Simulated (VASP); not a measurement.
# TbO2: the band gap up a ladder of functionals, part 6 of 8

Aim: the band gap of TbO2 at many levels of theory on one cell, with the cost of each. LASPH is on for some levels and off for others; the table marks which. The start is a cell from a database of measured crystal structures.

VASP 6.6.1, plane waves and PAW; the level of theory is named at each step.

Still holding for the runs below: The cell holds one magnetic atom, so no antiferromagnetic order fits into it. Without U or exact exchange the f electrons of Tb come out too delocalised, which can shrink the cell and pin f bands at the Fermi level. Spin-orbit coupling is off here; with elements this heavy it splits and shifts levels by tenths of an eV or more.

So far, least gap on mesh and path (eV): step 5 (bands, level LDA) 0.143; step 6 (bands, level PBEsol) 0.223; step 7 (bands, level r2SCAN) 0.656; step 9 (bands, level AM05) 0.246.

### 10. Bands with BLYP

This step: BLYP, spin-polarised from a ferromagnetic start (one magnetic atom a cell); plane waves and PAW (Tb, O) (VASP 6.6.1).

BLYP comes from molecular chemistry and underbinds dense solids.

File INCAR:

```
SYSTEM = TbO2
PREC = Accurate
ENCUT = 520
EDIFF = 1E-06
NELM = 150
ISMEAR = 0
SIGMA = 0.02
LREAL = .FALSE.
ALGO = Normal
GGA = B5
ALDAX = 1
AGGAX = 1
AGGAC = 1
ALDAC = 0
NBANDS = 34
ISPIN = 2
MAGMOM = 6 0 0
LMAXMIX = 6
AMIX = 0.2
BMIX = 1E-04
AMIX_MAG = 0.8
BMIX_MAG = 1E-04
LORBIT = 11
LWAVE = .FALSE.
LCHARG = .FALSE.
KPAR = 8
```

File POSCAR:

```
TbO2
1.0
    0.0000000000      2.6100000000      2.6100000000
    2.6100000000      0.0000000000      2.6100000000
    2.6100000000      2.6100000000      0.0000000000
Tb O
1 2
Direct
    0.0000000000      0.0000000000      0.0000000000
    0.2500000000      0.2500000000      0.2500000000
    0.7500000000      0.7500000000      0.7500000000
```

File KPOINTS:

```
Automatic mesh
0
Gamma
5 5 5
0 0 0
```

File KPOINTS_OPT:

```
Line mode
16
Line-mode
Reciprocal
  0.00000000   0.00000000   0.00000000 GAMMA
  0.50000000   0.00000000   0.50000000 X

  0.50000000   0.00000000   0.50000000 X
  0.50000000   0.25000000   0.75000000 W

  0.50000000   0.25000000   0.75000000 W
  0.37500000   0.37500000   0.75000000 K

  0.37500000   0.37500000   0.75000000 K
  0.00000000   0.00000000   0.00000000 GAMMA

  0.00000000   0.00000000   0.00000000 GAMMA
  0.50000000   0.50000000   0.50000000 L

  0.50000000   0.50000000   0.50000000 L
  0.62500000   0.25000000   0.62500000 U

  0.62500000   0.25000000   0.62500000 U
  0.50000000   0.25000000   0.75000000 W

  0.50000000   0.25000000   0.75000000 W
  0.50000000   0.50000000   0.50000000 L

  0.50000000   0.50000000   0.50000000 L
  0.37500000   0.37500000   0.75000000 K

  0.62500000   0.25000000   0.62500000 U
  0.50000000   0.00000000   0.50000000 X
```

The projector-augmented-wave data sets are Tb and O (PBE family, release 64).

Run with:

```sh
$ mpirun -np 8 vasp_std
```

Numbers of over 12 decimals in the logs are rounded to 6 here.

The program printed:

```text
[banner, memory and clock lines left out]
running    8 mpi-ranks, on    1 nodes
[...]
[... a notice as in an earlier step ...]

 [... a notice as in an earlier step ...]

 LDA part: xc-table for (Slater(with rela. corr.)+VWN5), standard interpolation
 POSCAR, INCAR and KPOINTS ok, starting setup
[...]
entering main loop
       N       E                     dE             d eps       ncg     rms          rms(c)
DAV:   1     0.214857545701E+03    0.21486E+03   -0.11503E+04  2046   0.463E+03
DAV:   2    -0.766829115133E+01   -0.22253E+03   -0.18114E+03  1932   0.480E+02
DAV:   3    -0.322764361812E+02   -0.24608E+02   -0.23908E+02  1644   0.114E+02
DAV:   4    -0.352904062329E+02   -0.30140E+01   -0.29898E+01  2562   0.250E+01
[...]
DAV:  42    -0.271440898622E+02    0.64293E-04   -0.13044E-04  1904   0.444E-01    0.233E-01
DAV:  43    -0.271440913873E+02   -0.15251E-05   -0.54764E-06  2008   0.330E-02    0.140E-01
DAV:  44    -0.271440912057E+02    0.18156E-06   -0.10153E-06   848   0.326E-02
   1 F= -.27144091E+02 E0= -.27144091E+02  d E =-.425395E-11  mag=     6.9998
 Start KPOINTS_OPT (optional k-point list driver)
k-point batch [1-10\160]
       N       E                     dE             ncg
DAV:   1    -0.193315686198E+02   -0.32377E+04     2048
DAV:   2    -0.204287240503E+04   -0.20235E+04     1874
DAV:   3    -0.227660076026E+04   -0.23373E+03     1550
DAV:   4    -0.230416799845E+04   -0.27567E+02     2628
[...]
DAV:   8    -0.230556288189E+04   -0.21783E-03     2312
DAV:   9    -0.230556288903E+04   -0.71419E-05     1968
DAV:  10    -0.230556288932E+04   -0.29122E-06     1220
[...]
k-point batch [151-160\160]
       N       E                     dE             ncg
DAV:   1    -0.944976653667E+02   -0.12305E+05     2052
DAV:   2    -0.199285894173E+04   -0.18984E+04     1788
DAV:   3    -0.223657029198E+04   -0.24371E+03     1516
DAV:   4    -0.226621599649E+04   -0.29646E+02     2410
[...]
DAV:   8    -0.226878771965E+04   -0.38125E-03     2400
DAV:   9    -0.226878773400E+04   -0.14345E-04     2046
DAV:  10    -0.226878773462E+04   -0.61785E-06     1464
```

Run time: 59 s. Hardware: 8 MPI ranks of Intel Xeon Platinum 8488C (Sapphire Rapids), shared host; peak memory 1.9 GiB.

From OUTCAR (step 10):

```text
  Total        4.5457482      4.5457482      4.5457482      0.0000000     -0.0000000      0.0000000
  in kB      204.8162659    204.8162659    204.8162659      0.0000000     -0.0000000      0.0000000
  external PRESSURE =     204.8162659 kB  Pullay stress =       0.0000000 kB

 POSITION                                       TOTAL-FORCE (eV/Angst)
 -----------------------------------------------------------------------------------
      0.00000      0.00000      0.00000        -0.000000     -0.000000     -0.000000
      1.30500      1.30500      1.30500        -0.000000      0.000000     -0.000000
      3.91500      3.91500      3.91500         0.000000     -0.000000      0.000000
 -----------------------------------------------------------------------------------
    total drift:                               -0.000000     -0.000000      0.000000

  FREE ENERGIE OF THE ION-ELECTRON SYSTEM (eV)
  ---------------------------------------------------
  free  energy   TOTEN  =       -27.1440912057 eV

  energy  without entropy=      -27.1440912057  energy(sigma->0) =      -27.14409121

 magnetization (x)
# of ion       s       p       d       f       tot
--------------------------------------------------
    1       -0.004  -0.042   0.020   6.187   6.161
    2        0.007   0.305   0.000   0.000   0.312
    3        0.007   0.305   0.000   0.000   0.312
--------------------------------------------------
tot          0.010   0.568   0.020   6.187   6.786

[... 2 parts as in an earlier step ...]

[... 1 further part left out ...]
[key lines of the parts left out:]
E-fermi :   3.1512
```

At this level the cell is under a pressure of 20.5 GPa, so at these settings it is away from equilibrium.

Spin up. The electronic bands at the labelled points (eV, zero at the valence-band top; v1 is the highest filled band, c1 the lowest empty one):

```
          point     v4     v3     v2     v1    c1    c2    c3
              Γ  -4.20  -0.41  -0.41  -0.41  5.56  5.56  6.81
0.53 of the way  -3.19  -2.19  -0.53  -0.53  5.88  6.46  9.29
              X  -2.26  -1.38  -1.38   0.00  5.22  7.40  8.02
0.53 of the way  -2.14  -1.56  -1.31  -0.09  5.55  7.20  8.17
              W  -1.87  -1.87  -1.25  -0.17  5.90  6.95  8.57
0.53 of the way  -2.09  -1.87  -1.13  -0.22  5.72  7.05  8.38
              K  -2.26  -1.92  -1.06  -0.26  5.59  7.13  8.34
0.47 of the way  -2.22  -2.15  -1.67  -0.44  5.94  6.48  8.50
              Γ  -4.20  -0.41  -0.41  -0.41  5.56  5.56  6.81
0.47 of the way  -3.11  -1.32  -0.91  -0.91  6.09  6.09  7.96
              L  -2.33  -1.77  -1.17  -1.17  6.27  6.27  8.57
0.47 of the way  -2.82  -1.42  -1.21  -0.94  5.93  6.59  8.56
              U  -2.26  -1.92  -1.06  -0.26  5.59  7.13  8.34
0.47 of the way  -2.09  -1.87  -1.13  -0.22  5.72  7.05  8.38
              W  -1.87  -1.87  -1.25  -0.17  5.90  6.95  8.57
0.53 of the way  -2.83  -1.48  -1.04  -0.94  5.91  6.63  8.56
              L  -2.33  -1.77  -1.17  -1.17  6.27  6.27  8.57
0.53 of the way  -2.90  -1.49  -1.08  -0.91  5.87  6.67  8.56
              K  -2.26  -1.92  -1.06  -0.26  5.59  7.13  8.34
      jump to U  -2.26  -1.92  -1.06  -0.26  5.59  7.13  8.34
0.53 of the way  -2.27  -1.51  -1.30  -0.05  5.35  7.33  8.08
              X  -2.26  -1.38  -1.38   0.00  5.22  7.40  8.02
```

Of the projections kept (Tb, O), the largest for each band there; the rest of the weight can lie on other orbitals:

```
point       v4      v3      v2      v1       c1       c2       c3
    Γ  Tb 0.99  O 0.89  O 0.89  O 0.89  Tb 1.00  Tb 1.00   O 0.58
    X   O 0.77  O 0.88  O 0.88  O 0.90  Tb 0.69  Tb 1.00  Tb 0.85
    W   O 0.83  O 0.83  O 0.88  O 0.90  Tb 0.62  Tb 0.94  Tb 0.85
    K   O 0.77  O 0.84  O 0.90  O 0.89  Tb 0.70  Tb 0.92  Tb 0.83
    Γ  Tb 0.99  O 0.89  O 0.89  O 0.89  Tb 1.00  Tb 1.00   O 0.58
    L   O 0.92  O 0.76  O 0.85  O 0.85  Tb 0.95  Tb 0.95  Tb 0.87
```

The gap is 0.23 eV, between states of opposite spin. Against LDA that is +0.09 eV; this run took 1.3 times the core time.

### 11. Starting orbitals for the hybrid

This step: PBEsol, spin-polarised from a ferromagnetic start (one magnetic atom a cell); plane waves and PAW (Tb, O) (VASP 6.6.1).

A hybrid converges badly from random orbitals, so a cheap semilocal run writes a WAVECAR on the same mesh first.

File INCAR:

```
SYSTEM = TbO2
PREC = Accurate
ENCUT = 520
EDIFF = 1E-05
NELM = 150
ISMEAR = 0
SIGMA = 0.02
LREAL = .FALSE.
ALGO = Normal
GGA = PS
NBANDS = 27
ISPIN = 2
MAGMOM = 6 0 0
LMAXMIX = 6
AMIX = 0.2
BMIX = 1E-04
AMIX_MAG = 0.8
BMIX_MAG = 1E-04
LORBIT = 11
LWAVE = .TRUE.
LCHARG = .FALSE.
KPAR = 8
```

POSCAR is that of step 10.

KPOINTS is that of step 10.

Run with:

```sh
$ mpirun -np 8 vasp_std
```

The program printed:

```text
[... set-up lines as in an earlier step ...]
 entering main loop
       N       E                     dE             d eps       ncg     rms          rms(c)
DAV:   1     0.214701635080E+03    0.21470E+03   -0.12120E+04  1531   0.578E+03
DAV:   2    -0.458881564242E+01   -0.21929E+03   -0.17464E+03  1472   0.556E+02
DAV:   3    -0.331878746377E+02   -0.28599E+02   -0.27808E+02  1525   0.151E+02
DAV:   4    -0.361203266807E+02   -0.29325E+01   -0.29139E+01  2058   0.351E+01
DAV:   5    -0.363470837010E+02   -0.22676E+00   -0.22638E+00  1938   0.103E+01    0.588E+01
DAV:   6    -0.292563409262E+02    0.70907E+01   -0.16743E+01  1453   0.134E+02    0.122E+02
DAV:   7    -0.295755882532E+02   -0.31925E+00   -0.33197E+00  1536   0.140E+01    0.137E+02
DAV:   8    -0.333115703586E+02   -0.37360E+01   -0.78340E+00  1651   0.792E+01    0.200E+02
DAV:   9    -0.399179772918E+02   -0.66064E+01   -0.68569E+01  1347   0.334E+02    0.118E+02
DAV:  10    -0.438208144755E+02   -0.39028E+01   -0.10549E+01  1919   0.349E+01    0.129E+02
DAV:  11    -0.440360581171E+02   -0.21524E+00   -0.45626E-01  1882   0.651E+00    0.133E+02
DAV:  12    -0.360024042975E+02    0.80337E+01   -0.94345E+00  1442   0.841E+01    0.694E+01
DAV:  13    -0.294220224918E+02    0.65804E+01   -0.17603E+01  1357   0.156E+02    0.156E+02
DAV:  14    -0.310257528686E+02   -0.16037E+01   -0.67384E+00  1812   0.410E+01    0.195E+02
DAV:  15    -0.310317814261E+02   -0.60286E-02   -0.38352E-01  1484   0.328E+00    0.194E+02
DAV:  16    -0.314803713451E+02   -0.44859E+00   -0.60515E-02  1927   0.436E+00    0.198E+02
DAV:  17    -0.383019986043E+02   -0.68216E+01   -0.50296E+00  1329   0.522E+01    0.240E+02
DAV:  18    -0.380059798544E+02    0.29602E+00   -0.26461E-01  1827   0.704E+00    0.269E+02
DAV:  19    -0.366989262626E+02    0.13071E+01   -0.81125E-02  1571   0.738E+00    0.255E+02
DAV:  20    -0.308448378700E+02    0.58541E+01   -0.31196E+00  1440   0.454E+01    0.226E+02
DAV:  21    -0.299620189785E+02    0.88282E+00   -0.10381E+00  2100   0.261E+01    0.169E+02
DAV:  22    -0.296721833773E+02    0.28984E+00   -0.26002E+00  1480   0.727E+01    0.163E+02
DAV:  23    -0.291221041977E+02    0.55008E+00   -0.61997E-01  1731   0.587E+01    0.185E+02
DAV:  24    -0.303308207011E+02   -0.12087E+01   -0.17379E+00  1523   0.824E+01    0.191E+02
DAV:  25    -0.286634710563E+02    0.16673E+01   -0.57626E-01  1725   0.211E+01    0.180E+02
DAV:  26    -0.284354802787E+02    0.22799E+00   -0.22498E-01  1534   0.822E+00    0.174E+02
DAV:  27    -0.277521544263E+02    0.68333E+00   -0.55102E-01  1584   0.237E+01    0.143E+02
DAV:  28    -0.276333078677E+02    0.11885E+00   -0.64311E-02  1860   0.737E+00    0.141E+02
DAV:  29    -0.278006867716E+02   -0.16738E+00   -0.31068E-02  1523   0.232E+00    0.141E+02
DAV:  30    -0.270623761425E+02    0.73831E+00   -0.50782E-01  1559   0.204E+01    0.135E+02
[...]
DAV:  80    -0.297404379526E+02   -0.60978E-02   -0.22482E-03  1991   0.132E+00    0.116E+01
DAV:  81    -0.297424970991E+02   -0.20591E-02   -0.54653E-02  1580   0.114E+01    0.631E+00
DAV:  82    -0.297429663641E+02   -0.46926E-03   -0.15115E-02  1876   0.209E+00    0.723E+00
DAV:  83    -0.297406412055E+02    0.23252E-02   -0.25676E-03  2072   0.164E+00    0.680E+00
DAV:  84    -0.297359073147E+02    0.47339E-02   -0.44518E-03  1684   0.310E+00    0.658E+00
DAV:  85    -0.297353862634E+02    0.52105E-03   -0.23902E-03  2082   0.139E+00    0.598E+00
DAV:  86    -0.297349371542E+02    0.44911E-03   -0.74873E-03  1658   0.360E+00    0.308E+00
DAV:  87    -0.297350789600E+02   -0.14181E-03   -0.18457E-03  1996   0.142E+00    0.179E+00
DAV:  88    -0.297351686333E+02   -0.89673E-04   -0.18719E-04  1725   0.217E-01    0.118E+00
DAV:  89    -0.297350895201E+02    0.79113E-04   -0.96466E-05  1643   0.517E-01    0.973E-01
DAV:  90    -0.297350493601E+02    0.40160E-04   -0.15559E-04  1392   0.646E-01    0.558E-01
DAV:  91    -0.297350507844E+02   -0.14243E-05   -0.38949E-05  1091   0.284E-01
   1 F= -.29735051E+02 E0= -.29735051E+02  d E =-.215030E-32  mag=     7.0001
 writing wavefunctions
```

Wall time 30 s (8 MPI ranks); peak memory 1.8 GiB; 3.8 min of CPU time.

Parts of OUTCAR (step 11):

```text
   k-points           NKPTS =     10   k-points in BZ     NKDIM =     10   number of bands    NBANDS=     27

   NELECT =      31.0000    total number of electrons

 E-fermi :   2.7490

 spin component 1
 k-point     1 :       0.0000    0.0000    0.0000
  band No.  band energies     occupation
    ...
     15      -1.8626      1.00000
     16      -1.5579      1.00000
     17       2.3148      1.00000
     18       2.3148      1.00000
     19       2.3148      1.00000
     20       8.0713      0.00000
     21       8.0713      0.00000
     22       9.0242      0.00000
     23      14.3322      0.00000
     24      14.3322      0.00000
    ...

 k-point     2 :       0.2000    0.0000    0.0000
  band No.  band energies     occupation
    ...
     15      -1.5154      1.00000
     16      -0.7273      1.00000
     17       1.5519      1.00000
     18       1.8849      1.00000
     19       1.8849      1.00000
     20       8.5387      0.00000
     21       8.5387      0.00000
     22      10.0534      0.00000
     23      13.3235      0.00000
     24      13.8571      0.00000
    ...

  Total        1.0002509      1.0002509      1.0002509     -0.0000000     -0.0000000      0.0000000
  in kB       45.0679723     45.0679723     45.0679723     -0.0000000     -0.0000000      0.0000000
  external PRESSURE =      45.0679723 kB  Pullay stress =       0.0000000 kB

 POSITION                                       TOTAL-FORCE (eV/Angst)
 -----------------------------------------------------------------------------------
      0.00000      0.00000      0.00000         0.000000     -0.000000      0.000000
      1.30500      1.30500      1.30500         0.000000      0.000000     -0.000000
      3.91500      3.91500      3.91500        -0.000000     -0.000000      0.000000
 -----------------------------------------------------------------------------------
    total drift:                               -0.000000     -0.000000      0.000000

  FREE ENERGIE OF THE ION-ELECTRON SYSTEM (eV)
  ---------------------------------------------------
  free  energy   TOTEN  =       -29.7350507844 eV

  energy  without entropy=      -29.7350507844  energy(sigma->0) =      -29.73505078

 magnetization (x)
# of ion       s       p       d       f       tot
--------------------------------------------------
    1       -0.003  -0.041   0.022   6.205   6.183
    2        0.007   0.294   0.000   0.000   0.301
    3        0.007   0.294   0.000   0.000   0.301
--------------------------------------------------
tot          0.010   0.548   0.022   6.205   6.785

[... 7 parts as in an earlier step ...]

[... 14 further parts left out ...]
```

The gap is read on the k-mesh alone, so it is an upper bound where the band edges lie off the mesh. At this level the cell is under a pressure of 4.5 GPa, so at these settings it is away from equilibrium.

A gap read on the k-mesh alone can miss the band edges.

Numbers from this step:

```yaml
scf_cycles: 91
bands: 27
free_energy_toten: -29.74 eV
fermi_energy: 2.749 eV
pressure: 4.507 GPa
valence_top_at_k: -0.4, 0.4, 0
conduction_bottom_at_k: -0.4, 0.2, 0
least_direct_gap_on_the_k_mesh_within_one_spin: 0.8355 eV
gap_on_the_k_mesh: 0.4153 eV
```

[end of part 6 of 8]

[Lines on the potential files, build, host, timing and source positions are cut from VASP's logs without a mark.]

[Logs are printed without paths, hosts, clocks, repeated set-up lines and the standing remarks that a program may print on its own settings, such as how far it seeks lower states.]

[Hosts, paths, dates, database ids (printed as entryN), source tags and the programs' standing remarks are cut or masked in the printed files.]

[A measured line is paired with the nearest computed mode of its activity, which favours agreement.]

[In band tables of VASP the shares of atoms and orbitals are scaled to a sum of 1 inside the atoms' spheres.]
